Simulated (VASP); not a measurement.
# Vibrations of SnS2: a test of the settings, part 3 of 3

Aim: test the modes of SnS2 against the numerical settings. The starting structure is a cell with measured lattice constants from the literature and the atomic positions of a computed structure of the Materials Project.

VASP 6.6.1.

Results so far: reference A2u 337.2 cm⁻¹; a 6×6×3 mesh A2u 337.8 cm⁻¹; a cutoff of 260 eV A2u 337.8 cm⁻¹.

**5. Modes with a 14×14×8 mesh**

Level of this step: LDA; plane waves and PAW (Sn_d, S) (VASP).

Against step 2 the input has a 14×14×8 mesh.

File INCAR:

```
SYSTEM = SnS2
PREC = Accurate
ENCUT = 450
EDIFF = 1E-08
NELM = 100
ISMEAR = 0
SIGMA = 0.03
LREAL = .FALSE.
ALGO = Normal
GGA = CA
NBANDS = 19
LORBIT = 11
LWAVE = .FALSE.
LCHARG = .FALSE.
KPAR = 4
IBRION = 8
LEPSILON = .TRUE.
LPEAD = .TRUE.
ISIF = 2
```

File POSCAR:

```
SnS2
1.0
    3.6315740732      0.0000000000      0.0000000000
   -1.8157870366      3.1450354031      0.0000000000
    0.0000000000      0.0000000000      5.6964194191
Sn S
1 2
Direct
    0.0000000000      0.0000000000      0.0000000000
    0.6666666667      0.3333333333      0.7424666717
    0.3333333333      0.6666666667      0.2575333283
```

File KPOINTS:

```
Automatic mesh
0
Gamma
14 14 8
0 0 0
```

The projector-augmented-wave data sets are Sn_d and S (LDA family, release 64).

On the command line:

```sh
> mpirun -np 4 vasp_std
```

The log of the run:

```text
[... set-up lines as in an earlier step ...]
 entering main loop
       N       E                     dE             d eps       ncg     rms          rms(c)
DAV:   1     0.197086657270E+03    0.19709E+03   -0.11596E+04  6591   0.151E+03
DAV:   2     0.675050810879E+01   -0.19034E+03   -0.18407E+03  6897   0.388E+02
DAV:   3    -0.148155664954E+02   -0.21566E+02   -0.21026E+02  7842   0.115E+02
DAV:   4    -0.155713641562E+02   -0.75580E+00   -0.75431E+00  7864   0.227E+01
[...]
DAV:  12    -0.150728448403E+02    0.36142E-06   -0.20257E-06  8333   0.979E-03    0.976E-03
DAV:  13    -0.150728449623E+02   -0.12200E-06   -0.52544E-07  8397   0.705E-03    0.209E-03
DAV:  14    -0.150728449560E+02    0.62460E-08   -0.59372E-08  7215   0.155E-03
   1 F= -.15072845E+02 E0= -.15072845E+02  d E =-.361381E-19
 Linear response reoptimize wavefunctions to high precision
DAV:   1    -0.150728449558E+02    0.22055E-09   -0.52266E-09  7146   0.583E-04
DAV:   2    -0.150728449559E+02   -0.70941E-10   -0.25793E-10  4047   0.126E-04
 Linear response to external field (no local field effect), progress :
[...]
RMM:  13    -0.101535255114E+00    0.60008E-08   -0.29350E-09 50188   0.144E-05    0.404E-07
 first order change of Fermi-energy  -0.63028E-05
 force on displaced ion       2 direction 1 :  -4.287   0.000   0.000
 Born effective charge ion    2 direction 1 :  -2.459  -0.001  -0.000
 Linear response progress:
  Degree of freedom:   4/  4
       N       E                     dE             d eps       ncg     rms          rms(c)
RMM:   1    -0.123936227761E+00   -0.12394E+00    0.56187E-03 14544   0.202E+00
RMM:   2    -0.120775632497E+00    0.31606E-02   -0.29710E-03 11612   0.332E-01    0.178E-01
RMM:   3    -0.120698935588E+00    0.76697E-04   -0.38227E-04 12358   0.109E-01    0.745E-02
RMM:   4    -0.120755730767E+00   -0.56795E-04   -0.72241E-05 12564   0.517E-02    0.315E-02
[...]
RMM:  10    -0.120806365372E+00    0.18519E-06   -0.64416E-08 13539   0.106E-04    0.126E-05
RMM:  11    -0.120806381428E+00   -0.16055E-07   -0.18420E-07 13483   0.390E-05    0.627E-06
RMM:  12    -0.120806386048E+00   -0.46205E-08   -0.12044E-08 13521   0.207E-05    0.194E-06
 first order change of Fermi-energy   0.13779E+01
 force on displaced ion       2 direction 3 :   0.000   0.000  -9.952
 Born effective charge ion    2 direction 3 :   0.000   0.000  -1.065
 Born effective charges drift removed
 Linear response finished
```

Elapsed: 24 min, on 4 MPI ranks of AMD EPYC 7R43, shared host; peak memory 6.7 GiB; 1.6 h of CPU time.

From OUTCAR (step 5):

```text
  Total        0.0014520      0.0014520      0.0013842      0.0000000      0.0000000     -0.0000000
  in kB        0.0357555      0.0357555      0.0340871      0.0000000      0.0000000     -0.0000000
  external PRESSURE =       0.0351993 kB  Pullay stress =       0.0000000 kB

 POSITION                                       TOTAL-FORCE (eV/Angst)
 -----------------------------------------------------------------------------------
      0.00000      0.00000      0.00000         0.000000      0.000000     -0.000000
      1.81579      1.04835      4.22940         0.000000      0.000000     -0.000778
     -0.00000      2.09669      1.46702        -0.000000     -0.000000      0.000778
 -----------------------------------------------------------------------------------
    total drift:                               -0.000000      0.000000      0.000000

 MACROSCOPIC STATIC DIELECTRIC TENSOR (including local field effects in DFT)
 ------------------------------------------------------
           9.261777    -0.000000     0.000000
          -0.000000     9.261777     0.000000
           0.000000     0.000000     7.789584
 ------------------------------------------------------

 MACROSCOPIC STATIC DIELECTRIC TENSOR IONIC CONTRIBUTION
 ------------------------------------------------------
          10.364922     0.000000     0.000000
           0.000000    10.364922     0.000000
           0.000000     0.000000     0.719886
 ------------------------------------------------------

[... 1 part as in an earlier step ...]

[... 1 further part left out ...]
```

With a 14×14×8 mesh the modes are A2u 337.2, A1g 308.3, Eg 212.5, Eu 205.9 cm⁻¹; the largest shift is +0.1 cm⁻¹, in Eg, from the reference.

**6. Modes with finite displacements**

Against step 2 the input has IBRION = 6, NFREE = 2, POTIM = 0.015, no LEPSILON and no LPEAD (also changed: NSW).

INCAR: that of step 5 with these lines changed.

```diff
@@ -15,5 +15,6 @@
 KPAR = 4
-IBRION = 8
-LEPSILON = .TRUE.
-LPEAD = .TRUE.
+IBRION = 6
+NFREE = 2
+POTIM = 0.015
+NSW = 1
 ISIF = 2
```

POSCAR is that of step 5.

File KPOINTS:

```
Automatic mesh
0
Gamma
10 10 6
0 0 0
```

On the command line:

```sh
> mpirun -np 4 vasp_std
```

The log of the run:

```text
[... set-up lines as in an earlier step ...]
 entering main loop
       N       E                     dE             d eps       ncg     rms          rms(c)
[... 14 cycles as in an earlier step ...]
   1 F= -.15072671E+02 E0= -.15072671E+02  d E =-.292462E-24
[... from here on, the cycles between the ionic steps are left out ...]
   2 F= -.15071941E+02 E0= -.15071941E+02  d E =-.282590E-24
   3 F= -.15071941E+02 E0= -.15071941E+02  d E =-.287688E-24
   4 F= -.15070709E+02 E0= -.15070709E+02  d E =-.528273E-24
   5 F= -.15070709E+02 E0= -.15070709E+02  d E =-.527503E-24
   6 F= -.15072189E+02 E0= -.15072189E+02  d E =-.252250E-27
   7 F= -.15072189E+02 E0= -.15072189E+02  d E =-.250686E-27
   8 F= -.15071543E+02 E0= -.15071543E+02  d E =-.242579E-26
   9 F= -.15071561E+02 E0= -.15071561E+02  d E =-.288548E-21
 Finite differences progress:
  Degree of freedom:   4/  4
  Displacement:        2/  2
  Total:               8/  8
```

It took 4 min on 4 MPI ranks; peak memory 2 GiB; 16 min of CPU time.

From OUTCAR (step 6):

```text
  Total       -0.0923627     -0.0923627     -0.2245165      0.0000000      0.0000000     -0.0000000
  in kB       -2.2744932     -2.2744932     -5.5288705      0.0000000      0.0000000     -0.0000000
  external PRESSURE =      -3.3592857 kB  Pullay stress =       0.0000000 kB

 POSITION                                       TOTAL-FORCE (eV/Angst)
 -----------------------------------------------------------------------------------
      0.00000      0.00000      0.00000        -0.000000      0.000000     -0.129438
      1.81579      1.04835      4.21440        -0.000000      0.000000      0.147895
     -0.00000      2.09669      1.46702         0.000000      0.000000     -0.018456
 -----------------------------------------------------------------------------------
    total drift:                                0.000000      0.000000      0.000030

  FREE ENERGIE OF THE ION-ELECTRON SYSTEM (eV)
  ---------------------------------------------------
  free  energy   TOTEN  =       -15.0715606278 eV

  energy  without entropy=      -15.0715606278  energy(sigma->0) =      -15.07156063

[... 2 parts as in an earlier step ...]

[... 1 further part left out ...]
[key lines of the parts left out:]
E-fermi :   5.4174
```

The last energy, forces and stress in OUTCAR belong to the last displaced cell, not to that of POSCAR.

With finite displacements the modes are A2u 337.2, A1g 308.3, Eg 212.4, Eu 206.0 cm⁻¹; the largest shift is +0.1 cm⁻¹, in Eu, from the reference.

**7. All runs side by side**

```
                 run    A2u    A1g     Eg     Eu                method  core minutes
           reference  337.2  308.3  212.4  205.9   perturbation theory          63.7
        a 6×6×3 mesh  337.8  310.7  209.7  205.4   perturbation theory          9.47
  a cutoff of 260 eV  337.8  308.4  213.0  206.0   perturbation theory          13.5
      a 14×14×8 mesh  337.2  308.3  212.5  205.9   perturbation theory          96.5
finite displacements  337.2  308.3  212.4  206.0  finite displacements          15.9
```

Modes are in cm⁻¹, degenerate ones as one, matched between runs by symmetry and order. A number in brackets counts the listed modes of one symmetry from the lowest. The symmetry labels come from an automatic analysis and can be wrong where levels nearly coincide. Core minutes are wall time times ranks of the run shown, on a shared host.

**8. Summary of results**

| Quantity | Value |
| --- | --- |
| A2u, reference | 337.2 cm⁻¹ |
| Eu, reference | 205.9 cm⁻¹ |
| A2u, a 6×6×3 mesh | 337.8 cm⁻¹ |
| Eu, a 6×6×3 mesh | 205.4 cm⁻¹ |
| A2u, a cutoff of 260 eV | 337.8 cm⁻¹ |
| Eu, a cutoff of 260 eV | 206.0 cm⁻¹ |
| A2u, a 14×14×8 mesh | 337.2 cm⁻¹ |
| Eu, a 14×14×8 mesh | 205.9 cm⁻¹ |
| A2u, finite displacements | 337.2 cm⁻¹ |
| Eu, finite displacements | 206.0 cm⁻¹ |

What this shows: The largest change comes with a 6×6×3 mesh: -2.7 cm⁻¹ in Eg. On finer settings the modes change by up to +0.1 cm⁻¹ in Eg with a 14×14×8 mesh. Other changes move the modes by more: -2.7 cm⁻¹ in Eg with a 6×6×3 mesh and +0.6 cm⁻¹ in A2u with a cutoff of 260 eV. The dielectric constants and Born charges in the logs aren't compared here; at a small gap they can be far off, and in a run without a gap they mean nothing. The frequencies are harmonic, and the splitting of polar modes by their long-range field is left out. Further runs on this material are not shown.

[Lines on the potential files, build, host, timing and source positions are cut from VASP's logs without a mark.]

[Logs are printed without paths, hosts, clocks, repeated set-up lines and the standing remarks that a program may print on its own settings, such as how far it seeks lower states.]

[Hosts, paths, dates, database ids (printed as entryN), source tags and the programs' standing remarks are cut or masked in the printed files.]
